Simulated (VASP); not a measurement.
# NaVS2 (R3m) in VASP: notebook, part 2 of 2

VASP 6.6.1.

### Step 3. Single point, PBEsol+U, collinear spin, twin_end start

INCAR

```
PREC = Accurate ; ENCUT = 520
EDIFF = 1E-6 ; ISMEAR = 0
SIGMA = 0.05 ; LREAL = F
LASPH = T ; NELM = 150
ALGO = Normal ; ISIF = 2
LWAVE = F ; LCHARG = F
ISPIN = 2 ; MAGMOM = 0.01 1.79 -0.1 -0.14
LORBIT = 11 ; LMAXMIX = 4
LDAU = T ; LDAUTYPE = 1
LDAUL = -1 2 -1 ; LDAUU = 0 4 0
LDAUJ = 0 0.5 0 ; LDAUPRINT = 1
GGA = PS ; NBANDS = 28
```

KPOINTS

```
regular mesh
0
Gamma
  7 7 7
```

POSCAR

```
NaVS2
1.0
    1.6729999900      0.9659070000      7.0066708800
   -1.6729999900      0.9659070000      7.0066708800
    0.0000000000     -1.9318139900      7.0066708800
Na V S
1 1 2
Direct
    0.8300000000      0.8300000000      0.8300000000
    0.0000000000      0.0000000000      0.0000000000
    0.6100000000      0.6100000000      0.6100000000
    0.4000000000      0.4000000000      0.4000000000
```

Potentials or basis: VASP PAW PBE potentials, release 64 (Na_pv, V_sv, S).

Started as:

```console
$ cat potpaw_PBE.64/Na_pv/POTCAR potpaw_PBE.64/V_sv/POTCAR potpaw_PBE.64/S/POTCAR > POTCAR
$ mpirun -np 1 vasp_std > vasp.out
```

OUTCAR:

```text
PREC = Accurate
   ENCUT = 520
   EDIFF = 1E-6
   ISMEAR = 0
   LREAL = F
   LASPH = T
   NELM = 150
   ISIF = 2
   ISPIN = 2
   LORBIT = 11
   GGA = PS

 ion  position               nearest neighbor table
   1  0.830  0.830  0.830-
   2  0.000  0.000  0.000-   3 2.27   3 2.27   3 2.27   4 2.39   4 2.39   4 2.39
   3  0.610  0.610  0.610-   2 2.27   2 2.27   2 2.27
   4  0.400  0.400  0.400-   2 2.39   2 2.39   2 2.39

[... 1756 lines left out ...]
  energy-cutoff  :      520.00
  volume of cell :       67.94
      direct lattice vectors                 reciprocal lattice vectors
     1.672999990  0.965907000  7.006670880     0.298864317  0.172549394  0.047573711
    -1.672999990  0.965907000  7.006670880    -0.298864317  0.172549394  0.047573711
     0.000000000 -1.931813990  7.006670880     0.000000000 -0.345098787  0.047573711

 POSITION                                       TOTAL-FORCE (eV/Angst)
 -----------------------------------------------------------------------------------
      0.00000      0.00000     17.44661         0.000000      0.000000      0.138369
      0.00000      0.00000      0.00000         0.000000      0.000000      1.656845
      0.00000      0.00000     12.82221         0.000000     -0.000000     -3.113933
      0.00000      0.00000      8.40801         0.000000      0.000000      1.318719
 -----------------------------------------------------------------------------------
    total drift:                                0.000000     -0.000000      0.000251

  FREE ENERGIE OF THE ION-ELECTRON SYSTEM (eV)
  ---------------------------------------------------
  free  energy   TOTEN  =       -20.8312722621 eV

  energy  without entropy=      -20.8312722613  energy(sigma->0) =      -20.83127226

 total charge

# of ion       s       p       d       tot
------------------------------------------
    1        0.057   5.985   0.000   6.043
    2        2.262   6.272   3.059  11.593
    3        1.323   2.517   0.000   3.840
    4        1.319   2.486   0.000   3.805
--------------------------------------------------
tot          4.961  17.260   3.059  25.281

 magnetization (x)

# of ion       s       p       d       tot
------------------------------------------
    1        0.002   0.001   0.000   0.003
    2        0.022   0.021   1.770   1.814
    3       -0.003  -0.015   0.000  -0.019
    4       -0.001   0.001   0.000   0.000
--------------------------------------------------
tot          0.021   0.008   1.770   1.798
```

stdout:

```text
POSCAR found type information on POSCAR NaV S
 POSCAR found :  3 types and       4 ions
 scaLAPACK will be used
 -----------------------------------------------------------------------------
|                                                                             |
|                                                                             |
|     You enforced a specific xc type in the INCAR file but a different       |
|     I HOPE YOU KNOW WHAT YOU ARE DOING!                                     |
|                                                                             |
 -----------------------------------------------------------------------------

 LDA part: xc-table for (Slater+PW92), standard interpolation
 POSCAR, INCAR and KPOINTS ok, starting setup
 FFT: planning ... GRIDC
 FFT: planning ... GRID_SOFT
 FFT: planning ... GRID
 WAVECAR not read
 entering main loop
```

Wall time 7.3 min (1 thread of Intel Xeon 6975P-C (Granite Rapids), shared host); peak memory 0.55 GiB.

What came out:

| Quantity | Value |
| --- | --- |
| Free energy | -20.8313 eV |
| Pressure | 14.6 GPa |
| Largest force | 3.114 eV/Å |
| Band gap on the k mesh | 0.36 eV, indirect (least direct gap 0.44 eV) |
| Net moment | 2.00 μB per cell |
| Site moments | Na +0.00; V +1.81; S -0.02, +0.00 μB |
| Valence electrons inside the program's atomic spheres | Na 6.04; V 11.59; S 3.84, 3.81 |

Forces in eV/Å, atoms in the order of the input:
```
Na   0.000  0.000  0.138
V    0.000  0.000  1.657
S    0.000  0.000 -3.114
S    0.000  0.000  1.319
```

Eigenvalues of the final occupation matrices:
```tsv
site	spin	trace	eigenvalues
site 2 d	1	2.43	0.10 0.31 0.31 0.86 0.86
site 2 d	2	0.66	0.05 0.05 0.06 0.25 0.25
```

Caveat: the PAW data sets were made with another functional, which shifts forces and pressure a little; an odd mesh through Γ misses points on the zone boundary, where band edges often lie.
